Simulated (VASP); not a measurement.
# Ta3Ru (I4mm) in VASP: notebook, part 2 of 2

VASP 6.6.1.

**4. Single point, PBEsol (atom 3 (Ta) moved +0.030 Å along Cartesian [0 1 0])**

The input, INCAR:

```
ALGO = Fast
EDIFF = 1E-7
ENCUT = 520
GGA = PS
ISIF = 2
ISMEAR = 0
LASPH = T
LCHARG = F
LREAL = F
LWAVE = F
NBANDS = 32
NELM = 60
PREC = Accurate
SIGMA = 0.15
```

The input, KPOINTS:

```
k-points
0
Gamma
  14 14 14
```

The input, POSCAR:

```
Ta3Ru
1.0
    0.0000000000      3.1961400299      3.1961400299
    3.1961400299      0.0000000000      3.1961400299
    3.1961400299      3.1961400299      0.0000000000
Ta Ru
3 1
Direct
    0.2500000000      0.2500000000      0.2500000000
    0.7500000000      0.7500000000      0.7500000000
    0.5046931611      0.4953068389      0.5046931611
    0.0000000000      0.0000000000      0.0000000000
```

Potentials or basis: VASP PAW PBE potentials, release 64 (Ta_pv, Ru_pv).

The run is started by

```console
cat potpaw_PBE.64/Ta_pv/POTCAR potpaw_PBE.64/Ru_pv/POTCAR > POTCAR
mpirun -np 1 vasp_std > vasp.out
```

OUTCAR:

```text
EDIFF = 1E-7
   ENCUT = 520
   GGA = PS
   ISIF = 2
   ISMEAR = 0
   LASPH = T
   LREAL = F
   NELM = 60
   PREC = Accurate

 ion  position               nearest neighbor table
   1  0.250  0.250  0.250-   3 2.75   3 2.75   4 2.77   4 2.77   4 2.77   4 2.77   3 2.79   3 2.79
                             2 3.20   2 3.20   2 3.20   2 3.20   2 3.20   2 3.20
   2  0.750  0.750  0.750-   3 2.75   3 2.75   4 2.77   4 2.77   4 2.77   4 2.77   3 2.79   3 2.79
                             1 3.20   1 3.20   1 3.20   1 3.20   1 3.20   1 3.20
   3  0.505  0.495  0.505-   2 2.75   1 2.75   1 2.75   2 2.75   1 2.79   2 2.79   1 2.79   2 2.79
                             4 3.17   4 3.20   4 3.20   4 3.20   4 3.20   4 3.23
   4  0.000  0.000  0.000-   2 2.77   2 2.77   2 2.77   1 2.77   1 2.77   1 2.77   2 2.77   1 2.77
                             3 3.17   3 3.20   3 3.20   3 3.20   3 3.20   3 3.23

  LATTYP: Found a face centered cubic cell.
 ALAT       =     6.3922800598

  Lattice vectors:

 A1 = (   0.0000000000,   3.1961400299,   3.1961400299)
 A2 = (   3.1961400299,   0.0000000000,   3.1961400299)
 A3 = (   3.1961400299,   3.1961400299,   0.0000000000)

Analysis of symmetry for initial positions (statically):
=====================================================================
 Subroutine PRICEL returns:
 Original cell was already a primitive cell.

 Routine SETGRP: Setting up the symmetry group for a
 face centered cubic supercell.

 Subroutine GETGRP returns: Found  8 space group operations
 (whereof  8 operations were pure point group operations)
 out of a pool of 48 trial point group operations.

The static configuration has the point symmetry C_4v.

Analysis of symmetry for dynamics (positions and initial velocities):
=====================================================================
 Subroutine PRICEL returns:
 Original cell was already a primitive cell.

 Routine SETGRP: Setting up the symmetry group for a
[... 124 lines left out ...]
   EFERMI =   0.00;   METHOD = LEGACY
   ISMEAR =     0;   SIGMA  =   0.15  broadening in eV -4-tet -1-fermi 0-gaus
   EFERMI_NEDOS =   21; number of points for ismear=-14 and -15
   IALGO  =     68    algorithm
   IMIX   =      4    mixing-type and parameters
     AMIX     =   0.40;   BMIX     =  1.00
     AMIX_MAG =   1.60;   BMIX_MAG =  1.00
  volume/ion in A,a.u.               =      16.32       110.17
  Fermi-wavevector in a.u.,A,eV,Ry     =   1.467140  2.772493 29.286550  2.152501
  Thomas-Fermi vector in A             =   2.582794
   LORBIT       =      0    0 simple, 1 ext, 2 COOP (PROOUT), +10 PAW based schemes
   GGA     = PS    functional components
   LHFCALC =     F    Hartree Fock is set to
   AEXX    =    0.0000 exact exchange contribution
   IVDW    =     0    specifies the selected vdW correction
   LEPSILON=     F    determine dielectric tensor
   LRPA    =     F    only Hartree local field effects (RPA)
 non-spin polarized calculation
 RMM-DIIS sequential band-by-band and
 Gauss-broadening in eV      SIGMA  =   0.15
  energy-cutoff  :      520.00
  volume of cell :       65.30
 maximum number of plane-waves:      1807
 NGX is ok and might be reduce to    36
   NGX = 17   NGY = 17   NGZ = 17

 number of electron      47.0000000 magnetization

 Free energy of the ion-electron system (eV)
  ---------------------------------------------------
  ext. energy  EPLUGINS =         0.00000000
  ---------------------------------------------------
  free energy    TOTEN  =       -48.68463821 eV

  energy without entropy =      -48.65900659  energy(sigma->0) =      -48.67182240

 E-fermi :   7.3338     XC(G=0): -13.2338

 val. band max:        7.3330748388   @ k =   0.2857   0.0000   0.2857
 cond. band min:       7.3340913088   @ k =   0.2857   0.0000   0.4286
 fundamental gap:      0.0010164700
 Fermi energy:         7.3337819252

 k-point     1 :       0.0000    0.0000    0.0000
  band No.  band energies     occupation
      1     -35.4128      2.00000
      2     -35.4128      2.00000
      3     -35.4128      2.00000
      4     -26.7830      2.00000
      5     -26.7830      2.00000
      6     -26.7708      2.00000
[... 829 lines left out ...]
     31      11.6313      0.00000
     32      11.8337      0.00000

 [... further k-points ...]
[... 5 lines left out ...]
  --------------------------------------------------------------------------------------
  -------------------------------------------------------------------------------------
  Total        0.1514541      0.1478939      0.1514541     -0.0000000      0.0000000     -0.0000000
  in kB        3.7160730      3.6287208      3.7160730     -0.0000000      0.0000000     -0.0000000
  external PRESSURE =       3.6869556 kB  Pullay stress =       0.0000000 kB

 VOLUME and BASIS-vectors are now :
 -----------------------------------------------------------------------------
  energy-cutoff  :      520.00
  volume of cell :       65.30
      direct lattice vectors                 reciprocal lattice vectors
     0.000000000  3.196140030  3.196140030    -0.156438703  0.156438703  0.156438703
     3.196140030  0.000000000  3.196140030     0.156438703 -0.156438703  0.156438703
     3.196140030  3.196140030  0.000000000     0.156438703  0.156438703 -0.156438703

 POSITION                                       TOTAL-FORCE (eV/Angst)
 -----------------------------------------------------------------------------------
      1.59807      1.59807      1.59807         0.000000      0.201064      0.000000
      4.79421      4.79421      4.79421        -0.000000      0.201064     -0.000000
      3.19614      3.22614      3.19614         0.000000     -0.516726      0.000000
      0.00000      0.00000      0.00000         0.000000      0.114597      0.000000
 -----------------------------------------------------------------------------------
    total drift:                                0.000000      0.000050      0.000000

  FREE ENERGIE OF THE ION-ELECTRON SYSTEM (eV)
  ---------------------------------------------------
  free  energy   TOTEN  =       -48.6846382119 eV

  energy  without entropy=      -48.6590065876  energy(sigma->0) =      -48.67182240
```

Wall time 8 min (1 thread of Intel Xeon Platinum 8559C (Emerald Rapids), shared host); peak memory 0.54 GiB.

Results:

```yaml
Free_energy: -48.6846 eV
Pressure: 0.4 GPa
Largest_force: 0.517 eV/Å
```

Forces on the atoms (eV/Å):
```
Ta   0.000  0.201  0.000
Ta   0.000  0.201  0.000
Ta   0.000 -0.517  0.000
Ru   0.000  0.115  0.000
```

Caveat: the cell differs from its parent crystal (atom 3 (Ta) moved +0.030 Å along Cartesian [0 1 0]); the PAW data sets were made with another functional, which shifts forces and pressure a little; spin-orbit coupling is left out, which moves the levels of the heavy elements.

**5. Single point, PBEsol (atom 3 (Ta) moved +0.040 Å along Cartesian [0 1 0])**

The input, INCAR:

```
PREC = Accurate ; ENCUT = 520
EDIFF = 1E-6 ; ISMEAR = 0
SIGMA = 0.15 ; LREAL = F
LASPH = T ; NELM = 80
ALGO = Fast ; ISIF = 2
LWAVE = F ; LCHARG = F
GGA = PS ; NBANDS = 32
```

The input, KPOINTS:

```
regular mesh
0
Gamma
  14 14 14
```

Edit POSCAR of step 4 so:

```diff
@@ -10,3 +10,3 @@
     0.7500000000      0.7500000000      0.7500000000
-    0.5046931611      0.4953068389      0.5046931611
+    0.5062575481      0.4937424519      0.5062575481
     0.0000000000      0.0000000000      0.0000000000
```

Potentials or basis: VASP PAW PBE potentials, release 64 (Ta_pv, Ru_pv).

The run is started by

```console
cat potpaw_PBE.64/Ta_pv/POTCAR potpaw_PBE.64/Ru_pv/POTCAR > POTCAR
mpirun -np 1 vasp_std > vasp.out
```

OUTCAR:

```text
PREC = Accurate
   ENCUT = 520
   EDIFF = 1E-6
   ISMEAR = 0
   LREAL = F
   LASPH = T
   NELM = 80
   ISIF = 2
   GGA = PS

 ion  position               nearest neighbor table
   1  0.250  0.250  0.250-   3 2.75   3 2.75   4 2.77   4 2.77   4 2.77   4 2.77   3 2.79   3 2.79
                             2 3.20   2 3.20   2 3.20   2 3.20   2 3.20   2 3.20
   2  0.750  0.750  0.750-   3 2.75   3 2.75   4 2.77   4 2.77   4 2.77   4 2.77   3 2.79   3 2.79
                             1 3.20   1 3.20   1 3.20   1 3.20   1 3.20   1 3.20
   3  0.506  0.494  0.506-   1 2.75   1 2.75   2 2.75   2 2.75   1 2.79   2 2.79   2 2.79   1 2.79
                             4 3.16   4 3.20   4 3.20   4 3.20   4 3.20   4 3.24
   4  0.000  0.000  0.000-   2 2.77   2 2.77   2 2.77   1 2.77   1 2.77   1 2.77   2 2.77   1 2.77
                             3 3.16   3 3.20   3 3.20   3 3.20   3 3.20   3 3.24

  LATTYP: Found a face centered cubic cell.
 ALAT       =     6.3922800598

  Lattice vectors:

 A1 = (   0.0000000000,   3.1961400299,   3.1961400299)
 A2 = (   3.1961400299,   0.0000000000,   3.1961400299)
 A3 = (   3.1961400299,   3.1961400299,   0.0000000000)

Analysis of symmetry for initial positions (statically):
=====================================================================
 Subroutine PRICEL returns:
 Original cell was already a primitive cell.

 Routine SETGRP: Setting up the symmetry group for a
 face centered cubic supercell.

 Subroutine GETGRP returns: Found  8 space group operations
 (whereof  8 operations were pure point group operations)
 out of a pool of 48 trial point group operations.

The static configuration has the point symmetry C_4v.

Analysis of symmetry for dynamics (positions and initial velocities):
=====================================================================
 Subroutine PRICEL returns:
 Original cell was already a primitive cell.

 Routine SETGRP: Setting up the symmetry group for a
 face centered cubic supercell.

[... 123 lines left out ...]
   ISMEAR =     0;   SIGMA  =   0.15  broadening in eV -4-tet -1-fermi 0-gaus
   EFERMI_NEDOS =   21; number of points for ismear=-14 and -15
   IALGO  =     68    algorithm
   IMIX   =      4    mixing-type and parameters
     AMIX     =   0.40;   BMIX     =  1.00
     AMIX_MAG =   1.60;   BMIX_MAG =  1.00
  volume/ion in A,a.u.               =      16.32       110.17
  Fermi-wavevector in a.u.,A,eV,Ry     =   1.467140  2.772493 29.286550  2.152501
  Thomas-Fermi vector in A             =   2.582794
   LORBIT       =      0    0 simple, 1 ext, 2 COOP (PROOUT), +10 PAW based schemes
   GGA     = PS    functional components
   LHFCALC =     F    Hartree Fock is set to
   AEXX    =    0.0000 exact exchange contribution
   IVDW    =     0    specifies the selected vdW correction
   LEPSILON=     F    determine dielectric tensor
   LRPA    =     F    only Hartree local field effects (RPA)
 non-spin polarized calculation
 RMM-DIIS sequential band-by-band and
 Gauss-broadening in eV      SIGMA  =   0.15
  energy-cutoff  :      520.00
  volume of cell :       65.30
 maximum number of plane-waves:      1807
 NGX is ok and might be reduce to    36
   NGX = 17   NGY = 17   NGZ = 17

 number of electron      47.0000000 magnetization

 Free energy of the ion-electron system (eV)
  ---------------------------------------------------
  ext. energy  EPLUGINS =         0.00000000
  ---------------------------------------------------
  free energy    TOTEN  =       -48.67861192 eV

  energy without entropy =      -48.65292911  energy(sigma->0) =      -48.66577052

 E-fermi :   7.3340     XC(G=0): -13.2336

 val. band max:        7.3332606297   @ k =   0.2857   0.0000   0.4286
 cond. band min:       7.3359614630   @ k =   0.4286   0.2857   0.0714
 fundamental gap:      0.0027008332
 Fermi energy:         7.3340106597

 k-point     1 :       0.0000    0.0000    0.0000
  band No.  band energies     occupation
      1     -35.4127      2.00000
      2     -35.4126      2.00000
      3     -35.4126      2.00000
      4     -26.7897      2.00000
      5     -26.7897      2.00000
      6     -26.7706      2.00000
[... 829 lines left out ...]
     31      11.6304      0.00000
     32      11.8415      0.00000

 [... further k-points ...]
[... 5 lines left out ...]
  --------------------------------------------------------------------------------------
  -------------------------------------------------------------------------------------
  Total        0.1624250      0.1562429      0.1624250     -0.0000000      0.0000000     -0.0000000
  in kB        3.9852552      3.8335715      3.9852552     -0.0000000      0.0000000     -0.0000000
  external PRESSURE =       3.9346940 kB  Pullay stress =       0.0000000 kB

 VOLUME and BASIS-vectors are now :
 -----------------------------------------------------------------------------
  energy-cutoff  :      520.00
  volume of cell :       65.30
      direct lattice vectors                 reciprocal lattice vectors
     0.000000000  3.196140030  3.196140030    -0.156438703  0.156438703  0.156438703
     3.196140030  0.000000000  3.196140030     0.156438703 -0.156438703  0.156438703
     3.196140030  3.196140030  0.000000000     0.156438703  0.156438703 -0.156438703

 POSITION                                       TOTAL-FORCE (eV/Angst)
 -----------------------------------------------------------------------------------
      1.59807      1.59807      1.59807        -0.000000      0.267676     -0.000000
      4.79421      4.79421      4.79421         0.000000      0.267676      0.000000
      3.19614      3.23614      3.19614         0.000000     -0.688420      0.000000
      0.00000      0.00000      0.00000         0.000000      0.153068      0.000000
 -----------------------------------------------------------------------------------
    total drift:                                0.000000      0.000030      0.000000

  FREE ENERGIE OF THE ION-ELECTRON SYSTEM (eV)
  ---------------------------------------------------
  free  energy   TOTEN  =       -48.6786119240 eV

  energy  without entropy=      -48.6529291099  energy(sigma->0) =      -48.66577052
```

Run time: 6.8 min. Hardware: 1 thread of Intel Xeon Platinum 8488C (Sapphire Rapids), shared host; peak memory 0.54 GiB.

What came out:

* Free energy: -48.6786 eV
* Pressure: 0.4 GPa
* Largest force: 0.688 eV/Å

Forces in eV/Å, atoms in the order of the input:
```
Ta   0.000  0.268  0.000
Ta   0.000  0.268  0.000
Ta   0.000 -0.688  0.000
Ru   0.000  0.153  0.000
```

Levels at points of the mesh, in eV from the Fermi level:
| k point | band 20 | band 21 | band 22 | band 23 | band 24 | band 25 | band 26 | band 27 | band 28 | band 29 |
| --- | --- | --- | --- | --- | --- | --- | --- | --- | --- | --- |
| (0.00, 0.00, 0.00) | -1.86 | -1.85 | -0.17 | -0.15 | -0.15 | 1.01 | 1.02 | 4.64 | 4.67 | 5.15 |
| (0.50, 0.00, 0.00) | -2.31 | -2.31 | -1.91 | -1.49 | -1.49 | 1.73 | 1.73 | 2.72 | 2.73 | 3.22 |
| (0.50, 0.50, 0.00) | -1.54 | -0.22 | -0.20 | 0.40 | 0.80 | 0.83 | 0.89 | 1.62 | 1.63 | 2.89 |
| (0.50, 0.00, 0.50) | -1.54 | -0.22 | -0.22 | 0.42 | 0.82 | 0.82 | 0.89 | 1.63 | 1.63 | 2.87 |

Caveat: the cell differs from its parent crystal (atom 3 (Ta) moved +0.040 Å along Cartesian [0 1 0]); the PAW data sets were made with another functional, which shifts forces and pressure a little; spin-orbit coupling is left out, which moves the levels of the heavy elements.
